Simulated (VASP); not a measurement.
# SnSe with PBE: from relaxation to properties, part 2 of 3

What structure and properties does PBE give SnSe, and how near are they to the measured ones? The start is a cell from a database of measured crystal structures.

VASP 6.6.1, plane waves and PAW; the level of theory is named at each step.

So far, gap on the k-mesh (eV): step 2 (relaxing cell and atoms (PBE)) 0.618; step 3 (second relaxation) 0.622; step 4 (single point with fields (PBE)) 0.622; step 6 (total and projected DOS (PBE)) 0.622.

The database entry behind the starting cell differs from later determinations by our own check (an axis about 0.9 % long against later determinations), so it need not match the best structure at ambient conditions.

## Step 7: Vibrations at Γ (PBE)

Zone-centre modes test whether the atoms sit at a minimum within this cell. IBRION = 8 takes the force constants from linear response, which needs tightly converged orbitals.

The input, INCAR:

```
SYSTEM = SnSe
PREC = Accurate
ENCUT = 400
EDIFF = 1E-08
NELM = 100
ISMEAR = 0
SIGMA = 0.05
LREAL = .FALSE.
ALGO = Normal
GGA = PE
NBANDS = 49
LORBIT = 11
LWAVE = .FALSE.
LCHARG = .FALSE.
KPAR = 4
IBRION = 8
ISIF = 2
```

The input, POSCAR:

```
SnSe
1.0
   11.7833702455      0.0000000000      0.0000000000
    0.0000000000      4.2098228074      0.0000000000
    0.0000000000      0.0000000000      4.5574418233
Sn Se
4 4
Direct
    0.1211042411      0.2500000000      0.1143565920
    0.3788957589      0.7500000000      0.6143565920
    0.6211042411      0.2500000000      0.3856434080
    0.8788957589      0.7500000000      0.8856434080
    0.3549099426      0.2500000000      0.0231832768
    0.1450900574      0.7500000000      0.5231832768
    0.8549099426      0.2500000000      0.4768167232
    0.6450900574      0.7500000000      0.9768167232
```

The input, KPOINTS:

```
Automatic mesh
0
Gamma
3 6 6
0 0 0
```

The projector-augmented-wave data sets are Sn_d and Se (PBE family, release 64).

Run with:

```
> mpirun -np 4 vasp_std
```

The job ended after 32 min (4 MPI ranks of AMD EPYC 7R43, shared host; peak memory 3.7 GiB; 2 h of CPU time).

Energies printed during the response cycles are not total energies of the cell.

This step gave:

| Item | Value |
| --- | --- |
| bands | 49 |
| irreducible k-points | 32 |
| pressure of the cell | -0.01785 GPa |
| largest force of the cell | 0.007066 eV/Å |
| Fermi energy | 5.097 eV |
| least direct gap on the k-mesh | 0.8527 eV |

Transverse limit, no LO-TO splitting. The modes at Γ (shares of kinetic energy by element, %):

```tsv
mode	frequency (cm⁻¹)	symmetry	Sn %	Se %
1	-0.4	acoustic	60	40
2	-0.3	acoustic	60	40
3	-0.3	acoustic	60	40
4	27.9	Bg	61	39
5	29.5	Ag	66	34
6	47.3	Bg	64	36
7	49.1	Au	82	18
8	52.7	Bg	82	18
9	56.7	Bu	73	27
10	59.9	Ag	64	36
11	67.8	Bg	72	28
12	69.3	Bu	63	37
13	99.9	Bu	40	60
14	107.8	Bg	39	61
15	119.6	Au	18	82
16	125.6	Bg	18	82
17	126.3	Bu	41	59
18	131.9	Ag	34	66
19	132.0	Bu	36	64
20	140.0	Ag	36	64
21	141.4	Bu	30	70
22	143.1	Bu	36	64
23	143.2	Bg	27	73
24	180.3	Bg	37	63
```

Displacements in mode 4 (27.9 cm⁻¹), the largest set to 1:
```
Sn1  0.00 -1.00  0.00
Sn2  0.00 -1.00  0.00
Sn3  0.00  1.00  0.00
Sn4  0.00  1.00  0.00
Se5  0.00 -0.99  0.00
Se6  0.00 -0.99  0.00
Se7  0.00  0.99  0.00
Se8  0.00  0.99  0.00
```

Displacements in mode 20 (140.0 cm⁻¹), the largest set to 1:
```
Sn1  0.59  0.00  0.16
Sn2 -0.59  0.00  0.16
Sn3  0.59  0.00 -0.16
Sn4 -0.59  0.00 -0.16
Se5 -1.00  0.00 -0.11
Se6  1.00  0.00 -0.11
Se7 -1.00  0.00  0.11
Se8  1.00  0.00  0.11
```

The three acoustic modes lie within 0.4 cm⁻¹ of zero, and all others are real. By the characters of their eigenvectors the optical modes sort into (cm⁻¹) Raman active: Bg 28, Ag 29, Bg 47, Bg 53, Ag 60, Bg 68, Bg 108, Bg 126, Ag 132, Ag 140 and more; infrared active: Bu 57, Bu 69, Bu 100, Bu 126, Bu 132, Bu 141, Bu 143; silent: Au 49, Au 120. B labels carry no number here, since it depends on the setting of the axes. With a centre of inversion no mode is active in both.

## Step 8: Volume scan with PBE, volume scale 0.94

An equation of state needs energies on both sides of the minimum, all on one mesh and cutoff.

INCAR, as its differences from that of step 7:

```diff
@@ -3,3 +3,3 @@
 ENCUT = 400
-EDIFF = 1E-08
+EDIFF = 1E-06
 NELM = 100
@@ -15,3 +15,2 @@
 KPAR = 4
-IBRION = 8
 ISIF = 2
```

POSCAR, as its differences from that of step 7:

```diff
@@ -2,5 +2,5 @@
 1.0
-   11.7833702455      0.0000000000      0.0000000000
-    0.0000000000      4.2098228074      0.0000000000
-    0.0000000000      0.0000000000      4.5574418233
+   11.5428258063      0.0000000000      0.0000000000
+    0.0000000000      4.1238839423      0.0000000000
+    0.0000000000      0.0000000000      4.4644067014
 Sn Se
```

KPOINTS is that of step 7.

Run with:

```
> mpirun -np 4 vasp_std
```

It took 72 s on 4 MPI ranks; peak memory 1.2 GiB.

The scan keeps the cell's shape and the fractional positions fixed.

Numbers from this step:

| Property | Result |
| --- | --- |
| free energy (TOTEN) | -32.75 eV |
| Fermi energy | 5.777 eV |
| pressure | 3.282 GPa |
| gap on the k-mesh | 0.5693 eV |
| least direct gap on the k-mesh | 0.7760 eV |

Force by atom:

```tsv
atom	x (eV/Å)	y (eV/Å)	z (eV/Å)	size
Sn1	-0.318	0.000	-0.222	0.388
Sn2	0.318	0.000	-0.222	0.388
Sn3	-0.318	0.000	0.222	0.388
Sn4	0.318	0.000	0.222	0.388
Se5	0.199	0.000	0.191	0.276
Se6	-0.199	0.000	0.191	0.276
Se7	0.199	0.000	-0.191	0.276
Se8	-0.199	0.000	-0.191	0.276
```

The pressure here is 3.28 GPa.

## Step 9: Volume scan with PBE, volume scale 0.96

INCAR is that of step 8.

POSCAR, as its differences from that of step 8:

```diff
@@ -2,5 +2,5 @@
 1.0
-   11.5428258063      0.0000000000      0.0000000000
-    0.0000000000      4.1238839423      0.0000000000
-    0.0000000000      0.0000000000      4.4644067014
+   11.6241159903      0.0000000000      0.0000000000
+    0.0000000000      4.1529263354      0.0000000000
+    0.0000000000      0.0000000000      4.4958472211
 Sn Se
```

KPOINTS is that of step 8.

Run with:

```
> mpirun -np 4 vasp_std
```

Elapsed: 69 s, on 4 MPI ranks; peak memory 1.3 GiB.

This step gave:

* free energy (TOTEN): -32.83 eV
* Fermi energy: 5.579 eV
* pressure: 2.057 GPa
* gap on the k-mesh: 0.5847 eV
* least direct gap on the k-mesh: 0.7988 eV

Force by atom:

```tsv
atom	x (eV/Å)	y (eV/Å)	z (eV/Å)	size
Sn1	-0.202	0.000	-0.141	0.247
Sn2	0.202	0.000	-0.141	0.247
Sn3	-0.202	0.000	0.141	0.247
Sn4	0.202	0.000	0.141	0.247
Se5	0.128	0.000	0.122	0.177
Se6	-0.128	0.000	0.122	0.177
Se7	0.128	0.000	-0.122	0.177
Se8	-0.128	0.000	-0.122	0.177
```

The pressure falls from 3.28 to 2.06 GPa.

The run ends at a pressure of 2.06 GPa, with forces up to 0.25 eV/Å.

## Step 10: Volume scan with PBE, volume scale 0.98

INCAR is that of step 9.

POSCAR, as its differences from that of step 9:

```diff
@@ -2,5 +2,5 @@
 1.0
-   11.6241159903      0.0000000000      0.0000000000
-    0.0000000000      4.1529263354      0.0000000000
-    0.0000000000      0.0000000000      4.4958472211
+   11.7042848408      0.0000000000      0.0000000000
+    0.0000000000      4.1815681117      0.0000000000
+    0.0000000000      0.0000000000      4.5268540438
 Sn Se
```

KPOINTS is that of step 9.

Run with:

```
> mpirun -np 4 vasp_std
```

Run time: 83 s. Hardware: 4 MPI ranks; peak memory 1.3 GiB; 5.4 min of CPU time.

The pressure falls from 2.06 to 0.96 GPa.

The run ends at a pressure of 0.96 GPa, with forces up to 0.12 eV/Å.

## Step 11: Volume scan with PBE, volume scale 1

INCAR is that of step 10.

POSCAR, as its differences from that of step 10:

```diff
@@ -2,5 +2,5 @@
 1.0
-   11.7042848408      0.0000000000      0.0000000000
-    0.0000000000      4.1815681117      0.0000000000
-    0.0000000000      0.0000000000      4.5268540438
+   11.7833702455      0.0000000000      0.0000000000
+    0.0000000000      4.2098228074      0.0000000000
+    0.0000000000      0.0000000000      4.5574418233
 Sn Se
```

KPOINTS is that of step 10.

Run with:

```
> mpirun -np 4 vasp_std
```

Run time: 67 s. Hardware: 4 MPI ranks; peak memory 1.3 GiB; 4.4 min of CPU time.

The pressure falls from 0.96 to -0.03 GPa.

The run ends at a pressure of -0.03 GPa, with forces up to 0.0068 eV/Å.

## Step 12: Volume scan with PBE, volume scale 1.02

INCAR is that of step 11.

POSCAR, as its differences from that of step 11:

```diff
@@ -2,5 +2,5 @@
 1.0
-   11.7833702455      0.0000000000      0.0000000000
-    0.0000000000      4.2098228074      0.0000000000
-    0.0000000000      0.0000000000      4.5574418233
+   11.8614080843      0.0000000000      0.0000000000
+    0.0000000000      4.2377032412      0.0000000000
+    0.0000000000      0.0000000000      4.5876244368
 Sn Se
```

KPOINTS is that of step 11.

Run with:

```
> mpirun -np 4 vasp_std
```

The job ended after 72 s (4 MPI ranks; peak memory 1.3 GiB; 4.7 min of CPU time).

The pressure falls from -0.03 to -0.90 GPa.

The run ends at a pressure of -0.90 GPa, with forces up to 0.12 eV/Å.

## Step 13: Volume scan with PBE, volume scale 1.04

INCAR is that of step 12.

POSCAR, as its differences from that of step 12:

```diff
@@ -2,5 +2,5 @@
 1.0
-   11.8614080843      0.0000000000      0.0000000000
-    0.0000000000      4.2377032412      0.0000000000
-    0.0000000000      0.0000000000      4.5876244368
+   11.9384323729      0.0000000000      0.0000000000
+    0.0000000000      4.2652215657      0.0000000000
+    0.0000000000      0.0000000000      4.6174150406
 Sn Se
```

KPOINTS is that of step 12.

Run with:

```
> mpirun -np 4 vasp_std
```

Run time: 71 s. Hardware: 4 MPI ranks; peak memory 1.3 GiB.

The pressure falls from -0.90 to -1.70 GPa.

The run ends at a pressure of -1.70 GPa, with forces up to 0.23 eV/Å.

## Step 14: Volume scan with PBE, volume scale 1.06

A prediction first. A parabola through the 6 pressures of evenly scaled cells so far, P = -0.03 -46.8 t +108 t² GPa with t = ln(V/V₁) and V₁ the volume at scale 1, gives -2.39 GPa at t = +0.0583.

INCAR is that of step 13.

POSCAR, as its differences from that of step 13:

```diff
@@ -2,5 +2,5 @@
 1.0
-   11.9384323729      0.0000000000      0.0000000000
-    0.0000000000      4.2652215657      0.0000000000
-    0.0000000000      0.0000000000      4.6174150406
+   12.0144753937      0.0000000000      0.0000000000
+    0.0000000000      4.2923893146      0.0000000000
+    0.0000000000      0.0000000000      4.6468261205
 Sn Se
```

KPOINTS is that of step 13.

Run with:

```
> mpirun -np 4 vasp_std
```

Wall time 73 s (4 MPI ranks); peak memory 1.3 GiB.

The pressure falls from -1.70 to -2.41 GPa. The parabola predicted -2.39 GPa, +0.03 GPa off.

## Step 15: Comparing the runs

Times are for 4 MPI ranks of AMD EPYC 7R43, shared host. Results by setting:

```tsv
no.	volume scale	energy above the lowest point (meV/atom)	pressure (GPa)	gap on the k-mesh (eV)	time	memory (GiB)
1	0.94	17.01	3.282	0.5693	72 s	1.2
2	0.96	7.39	2.057	0.5847	69 s	1.3
3	0.98	1.85	0.9581	0.6027	83 s	1.3
4	1	0	-0.02888	0.6222	67 s	1.3
5	1.02	1.45	-0.9041	0.6428	72 s	1.3
6	1.04	5.88	-1.700	0.6638	71 s	1.3
7	1.06	12.97	-2.414	0.6848	73 s	1.3
```

## Step 16: Fit for PBE

This step: Birch-Murnaghan fit, PBE; plane waves and PAW (VASP 6.6.1).

Derived from the runs above.

Numbers from this step:

```
pressure derivative of the bulk modulus : 4.343
r.m.s. error of the fit                 : 9.63e-7 eV/atom
minimum inside the sampled range        : yes
bulk modulus                            : 46.62 GPa
equilibrium volume of the fit           : 28.28 Å³/atom
```

Table of energy above the fitted minimum by volume:

```tsv
volume (Å³/atom)	energy above the fitted minimum (eV/atom)
26.56	0.0170
27.13	0.00739
27.69	0.00185
28.26	2.4e-6
28.82	0.00146
29.39	0.00588
29.96	0.0130
```

The fitted volume lies +0.09 % from the relaxed one. The atoms bear forces along the scan, since they were held; freeing them would lower the modulus.

## Step 17: Optical spectrum (PBE)

This step: PBE; plane waves and PAW (Sn_d, Se) (VASP 6.6.1).

LOPTICS sums transitions from filled to empty bands. The mesh is finer than in the run before. NBANDS is raised for it.

INCAR, as its differences from that of step 14:

```diff
@@ -10,3 +10,3 @@
 GGA = PE
-NBANDS = 49
+NBANDS = 104
 LORBIT = 11
@@ -15,2 +15,4 @@
 KPAR = 4
-ISIF = 2
+LOPTICS = .TRUE.
+NEDOS = 1500
+CSHIFT = 0.1
```

POSCAR, as its differences from that of step 14:

```diff
@@ -2,5 +2,5 @@
 1.0
-   12.0144753937      0.0000000000      0.0000000000
-    0.0000000000      4.2923893146      0.0000000000
-    0.0000000000      0.0000000000      4.6468261205
+   11.7833702455      0.0000000000      0.0000000000
+    0.0000000000      4.2098228074      0.0000000000
+    0.0000000000      0.0000000000      4.5574418233
 Sn Se
```

The input, KPOINTS:

```
Automatic mesh
0
Gamma
4 9 9
0 0 0
```

Run with:

```
> mpirun -np 4 vasp_std
```

Wall time 5.5 min (4 MPI ranks); peak memory 6.5 GiB; 22 min of CPU time.

These are independent-particle spectra without excitons or local fields, and fine structure depends on the mesh and on CSHIFT.

Numbers from this step:

| Quantity | Value |
| --- | --- |
| SCF cycles | 13 |
| bands | 104 |
| irreducible k-points | 75 |
| free energy (TOTEN) | -32.88 eV |
| Fermi energy | 5.018 eV |
| pressure | -0.02682 GPa |
| gap on the k-mesh | 0.6222 eV |
| least direct gap on the k-mesh | 0.8530 eV |

The imaginary dielectric function has structure finer than the step of the table below, so its rows give means over 1 eV, whole bins alone (the curve runs from 0 to 25.0 eV). Peaks (eV: height): xx 1.8: 23.4, 2.9: 21.1; yy 2.2: 35.8; zz 2.3: 25.2.

Imaginary dielectric function against photon energy; means over each step:

```tsv
photon energy (eV)	xx	yy	zz
1	3.33	3.87	4.78
2	17.4	24.7	18.1
3	18.7	20.0	22.3
4	14.6	12.9	13.1
5	9.15	7.12	6.48
6	4.35	4.44	4.11
7	3.32	2.98	2.84
8	2.84	3.06	3.23
9	2.68	2.25	2.47
10	1.68	1.50	1.91
11	1.06	1.03	1.17
12	0.699	0.773	0.799
13	0.603	0.580	0.629
14	0.494	0.466	0.491
15	0.410	0.394	0.420
16	0.342	0.352	0.366
17	0.267	0.293	0.278
18	0.211	0.226	0.221
19	0.171	0.177	0.177
20	0.149	0.136	0.138
21	0.118	0.110	0.111
22	0.115	0.117	0.117
23	0.216	0.213	0.216
24	0.251	0.250	0.257
```

Table of real dielectric function by photon energy:

```tsv
photon energy (eV)	xx	yy	zz
0.0	17.8	20.2	18.9
0.5	18.6	21.4	20.0
1.0	22.2	23.1	23.0
1.5	28.6	28.8	22.4
2.0	9.76	25.7	20.5
2.5	13.3	3.90	11.4
3.0	5.08	-1.30	1.45
3.5	1.10	-3.34	-3.72
4.0	-2.15	-3.46	-5.63
4.5	-3.79	-6.10	-5.92
5.0	-3.50	-3.55	-3.60
5.5	-5.67	-4.16	-3.80
6.0	-3.99	-3.43	-3.19
6.5	-2.37	-3.02	-2.31
7.0	-1.83	-1.84	-1.63
7.5	-2.10	-1.56	-0.820
8.0	-1.10	-1.67	-1.41
8.5	-1.53	-1.93	-1.61
9.0	-1.67	-1.79	-1.42
9.5	-1.98	-1.74	-1.49
10.0	-1.64	-1.50	-1.41
10.5	-1.58	-1.34	-1.53
11.0	-1.28	-1.13	-1.34
11.5	-1.07	-0.936	-1.07
12.0	-0.872	-0.805	-0.860
12.5	-0.587	-0.647	-0.657
13.0	-0.555	-0.525	-0.553
13.5	-0.389	-0.410	-0.445
14.0	-0.316	-0.292	-0.347
14.5	-0.237	-0.203	-0.217
15.0	-0.148	-0.104	-0.129
15.5	-0.0807	-0.0388	-0.0706
16.0	-0.0582	-0.00119	-0.0397
16.5	0.0169	0.0487	0.0163
17.0	0.0717	0.0829	0.0519
17.5	0.135	0.133	0.136
18.0	0.184	0.189	0.200
18.5	0.242	0.231	0.231
19.0	0.289	0.282	0.282
19.5	0.338	0.322	0.316
20.0	0.368	0.370	0.368
20.5	0.416	0.418	0.414
21.0	0.448	0.458	0.458
21.5	0.504	0.513	0.513
22.0	0.583	0.588	0.590
22.5	0.640	0.639	0.644
23.0	0.592	0.603	0.602
23.5	0.611	0.620	0.622
24.0	0.609	0.604	0.614
24.5	0.533	0.531	0.532
```

The mean of ε2 over directions passes 5 % of its top at 0.73 eV, against a least direct gap of 0.85 eV on this mesh; what lies under the gap is the tail of the broadening by CSHIFT. The indirect gap (0.62 eV in the band run) doesn't show, since phonons are left out.

## Step 18: Core-level energies (PBE)

Core levels shift with the potential at each site, so they tell like atoms on unlike sites apart.

INCAR, as its differences from that of step 17:

```diff
@@ -10,3 +10,3 @@
 GGA = PE
-NBANDS = 104
+NBANDS = 49
 LORBIT = 11
@@ -15,4 +15,2 @@
 KPAR = 4
-LOPTICS = .TRUE.
-NEDOS = 1500
-CSHIFT = 0.1
+ICORELEVEL = 1
```

POSCAR is that of step 17.

The input, KPOINTS:

```
Automatic mesh
0
Gamma
3 6 6
0 0 0
```

Run with:

```
> mpirun -np 4 vasp_std
```

Run time: 64 s. Hardware: 4 MPI ranks; peak memory 1.3 GiB.

These are scalar-relativistic Kohn-Sham levels of the ground state, with no core hole, so they are not binding energies.

Numbers from this step:

* bands: 49
* irreducible k-points: 32
* free energy (TOTEN): -32.89 eV
* Fermi energy: 5.116 eV
* pressure: -0.02888 GPa
* least direct gap on the k-mesh: 0.8526 eV

Kohn-Sham core levels. Core levels, by row, the first 40 of 56 rows:

```tsv
atom	shell	level below the valence-band top (eV)
Sn1	1s	29003
Sn1	2s	4374
Sn1	2p	3926
Sn1	3s	840.4
Sn1	3p	693.9
Sn1	3d	468.6
Sn1	4s	129.3
Sn1	4p	85.06
Sn2	1s	29003
Sn2	2s	4374
Sn2	2p	3926
Sn2	3s	840.4
Sn2	3p	693.9
Sn2	3d	468.6
Sn2	4s	129.3
Sn2	4p	85.06
Sn3	1s	29003
Sn3	2s	4374
Sn3	2p	3926
Sn3	3s	840.4
Sn3	3p	693.9
Sn3	3d	468.6
Sn3	4s	129.3
Sn3	4p	85.06
Sn4	1s	29003
Sn4	2s	4374
Sn4	2p	3926
Sn4	3s	840.4
Sn4	3p	693.9
Sn4	3d	468.6
Sn4	4s	129.3
Sn4	4p	85.06
Se5	1s	12497
Se5	2s	1601
Se5	2p	1407
Se5	3s	207.5
Se5	3p	147
Se5	3d	47.17
Se6	1s	12497
Se6	2s	1601
```

Atoms of one element give levels within 0.1 eV of each other.

## Step 19: Bands along the symmetry lines (PBE + SOC)

This step: PBE, spin-orbit coupling; plane waves and PAW (Sn_d, Se) (VASP 6.6.1).

Levels along the symmetry lines show where the bands peak and cross; KPOINTS_OPT computes them in the converged potential. Spin-orbit coupling needs spinors and the noncollinear program, where each band holds one electron.

INCAR, as its differences from that of step 18:

```diff
@@ -10,3 +10,8 @@
 GGA = PE
-NBANDS = 49
+LNONCOLLINEAR = .TRUE.
+MAGMOM = 0 0 0 0 0 0 0 0 0 0 0 0 0 0 0 0 0 0 0 0 0 0 0 0
+NBANDS = 98
+GGA_COMPAT = .FALSE.
+LASPH = .TRUE.
+LSORBIT = .TRUE.
 LORBIT = 11
@@ -15,2 +20 @@
 KPAR = 4
-ICORELEVEL = 1
```

POSCAR is that of step 18.

The input, KPOINTS:

```
Automatic mesh
0
Gamma
2 5 5
0 0 0
```

The input, KPOINTS_OPT:

```
Line mode
12
Line-mode
Reciprocal
  0.00000000   0.00000000   0.00000000 GAMMA
  0.00000000   0.50000000   0.00000000 X

  0.00000000   0.50000000   0.00000000 X
  0.00000000   0.50000000   0.50000000 S

  0.00000000   0.50000000   0.50000000 S
  0.00000000   0.00000000   0.50000000 Y

  0.00000000   0.00000000   0.50000000 Y
  0.00000000   0.00000000   0.00000000 GAMMA

  0.00000000   0.00000000   0.00000000 GAMMA
  0.50000000   0.00000000   0.00000000 Z

  0.50000000   0.00000000   0.00000000 Z
  0.50000000   0.50000000   0.00000000 U

  0.50000000   0.50000000   0.00000000 U
  0.50000000   0.50000000   0.50000000 R

  0.50000000   0.50000000   0.50000000 R
  0.50000000   0.00000000   0.50000000 T

  0.50000000   0.00000000   0.50000000 T
  0.50000000   0.00000000   0.00000000 Z

  0.00000000   0.00000000   0.50000000 Y
  0.50000000   0.00000000   0.50000000 T

  0.50000000   0.50000000   0.00000000 U
  0.00000000   0.50000000   0.00000000 X

  0.00000000   0.50000000   0.50000000 S
  0.50000000   0.50000000   0.50000000 R
```

Run with:

```
> mpirun -np 4 vasp_ncl
```

It took 19 min on 4 MPI ranks; peak memory 3.4 GiB; 75 min of CPU time.

LASPH is switched on together with spin-orbit coupling, so the change from the scalar run holds both.

Numbers from this step:

* bands: 98
* irreducible k-points: 18
* free energy (TOTEN): -33.13 eV
* Fermi energy: 5.000 eV
* pressure: 0.01796 GPa
* least gap on mesh and path: 0.6186 eV
* least direct gap on mesh and path: 0.8457 eV
* valence top at k: 0, 0, 0.3636
* conduction bottom at k: 0, 0.3636, 0
* least direct gap at k: 0, 0.3182, 0

On-site spin-orbit energy by atom:

```tsv
atom	on-site spin-orbit energy (eV)
Sn1	-0.0885
Sn2	-0.0885
Sn3	-0.0885
Sn4	-0.0885
Se5	-0.0424
Se6	-0.0424
Se7	-0.0424
Se8	-0.0424
```

Electronic bands along the path, in eV, zero at the valence-band top; v1 is the highest filled band, c1 the lowest empty one:

```tsv
point	v4	v3	v2	v1	c1	c2	c3	c4
Γ	-0.63	-0.63	-0.44	-0.44	0.77	0.77	2.74	2.74
0.55 of the way	-0.67	-0.67	-0.29	-0.29	0.89	0.89	1.23	1.23
X	-0.80	-0.80	-0.80	-0.80	1.07	1.07	1.07	1.07
0.55 of the way	-0.99	-0.99	-0.88	-0.88	1.43	1.43	1.58	1.58
S	-1.29	-1.29	-1.29	-1.29	2.58	2.58	2.58	2.58
0.55 of the way	-0.81	-0.81	-0.66	-0.66	1.31	1.31	1.49	1.49
Y	-0.24	-0.24	-0.24	-0.24	1.20	1.20	1.20	1.20
0.55 of the way	-0.55	-0.55	-0.34	-0.34	0.95	0.95	1.55	1.55
Γ	-0.63	-0.63	-0.44	-0.44	0.77	0.77	2.74	2.74
0.45 of the way	-0.58	-0.58	-0.44	-0.44	1.33	1.33	2.66	2.66
Z	-0.49	-0.49	-0.49	-0.49	2.44	2.44	2.44	2.44
0.45 of the way	-0.50	-0.50	-0.47	-0.47	1.81	1.81	1.81	1.81
U	-0.95	-0.95	-0.95	-0.95	1.34	1.34	1.34	1.34
0.45 of the way	-1.34	-1.34	-1.31	-1.31	2.10	2.10	2.17	2.17
R	-1.42	-1.42	-1.42	-1.42	2.47	2.47	2.47	2.47
0.45 of the way	-1.15	-1.15	-1.15	-1.15	2.30	2.30	2.30	2.30
T	-0.27	-0.27	-0.27	-0.27	1.21	1.21	1.21	1.21
0.45 of the way	-0.50	-0.50	-0.50	-0.50	1.71	1.71	1.71	1.71
Z	-0.49	-0.49	-0.49	-0.49	2.44	2.44	2.44	2.44
jump to Y	-0.24	-0.24	-0.24	-0.24	1.20	1.20	1.20	1.20
0.55 of the way	-0.24	-0.24	-0.24	-0.24	1.17	1.17	1.17	1.17
T	-0.27	-0.27	-0.27	-0.27	1.21	1.21	1.21	1.21
jump to U	-0.95	-0.95	-0.95	-0.95	1.34	1.34	1.34	1.34
0.55 of the way	-0.86	-0.86	-0.86	-0.86	1.17	1.17	1.17	1.17
X	-0.80	-0.80	-0.80	-0.80	1.07	1.07	1.07	1.07
jump to S	-1.29	-1.29	-1.29	-1.29	2.58	2.58	2.58	2.58
```

Of the projections kept (Sn, Se), the largest for each band there; the rest of the weight can lie on other orbitals:

```tsv
point	v4	v3	v2	v1	c1	c2	c3	c4
Γ	Se 0.76	Se 0.76	Se 0.72	Se 0.72	Sn 0.86	Sn 0.86	Sn 0.69	Sn 0.69
X	Se 0.51	Sn 0.50	Sn 0.50	Sn 0.50	Sn 0.67	Sn 0.67	Sn 0.67	Sn 0.67
S	Se 0.69	Se 0.69	Se 0.69	Se 0.69	Sn 0.67	Sn 0.67	Sn 0.67	Sn 0.67
Y	Se 0.53	Se 0.53	Se 0.53	Se 0.53	Sn 0.69	Sn 0.69	Sn 0.69	Sn 0.69
Γ	Se 0.76	Se 0.76	Se 0.72	Se 0.72	Sn 0.86	Sn 0.86	Sn 0.69	Sn 0.69
Z	Se 0.76	Se 0.76	Se 0.76	Se 0.76	Sn 0.66	Sn 0.66	Sn 0.66	Sn 0.66
```

The gap moves by -0.00 eV against PBE, which ran on another mesh.

(Continued in part 3 of 3.)

[Lines on the potential files, build, host, timing and source positions are cut from VASP's logs without a mark.]

[Logs are printed without paths, hosts, clocks, repeated set-up lines and the standing remarks that a program may print on its own settings, such as how far it seeks lower states.]

[Hosts, paths, dates, database ids (printed as entryN), source tags and the programs' standing remarks are cut or masked in the printed files.]

[A measured line is paired with the nearest computed mode of its activity, which favours agreement.]

[In band tables of VASP the shares of atoms and orbitals are scaled to a sum of 1 inside the atoms' spheres.]
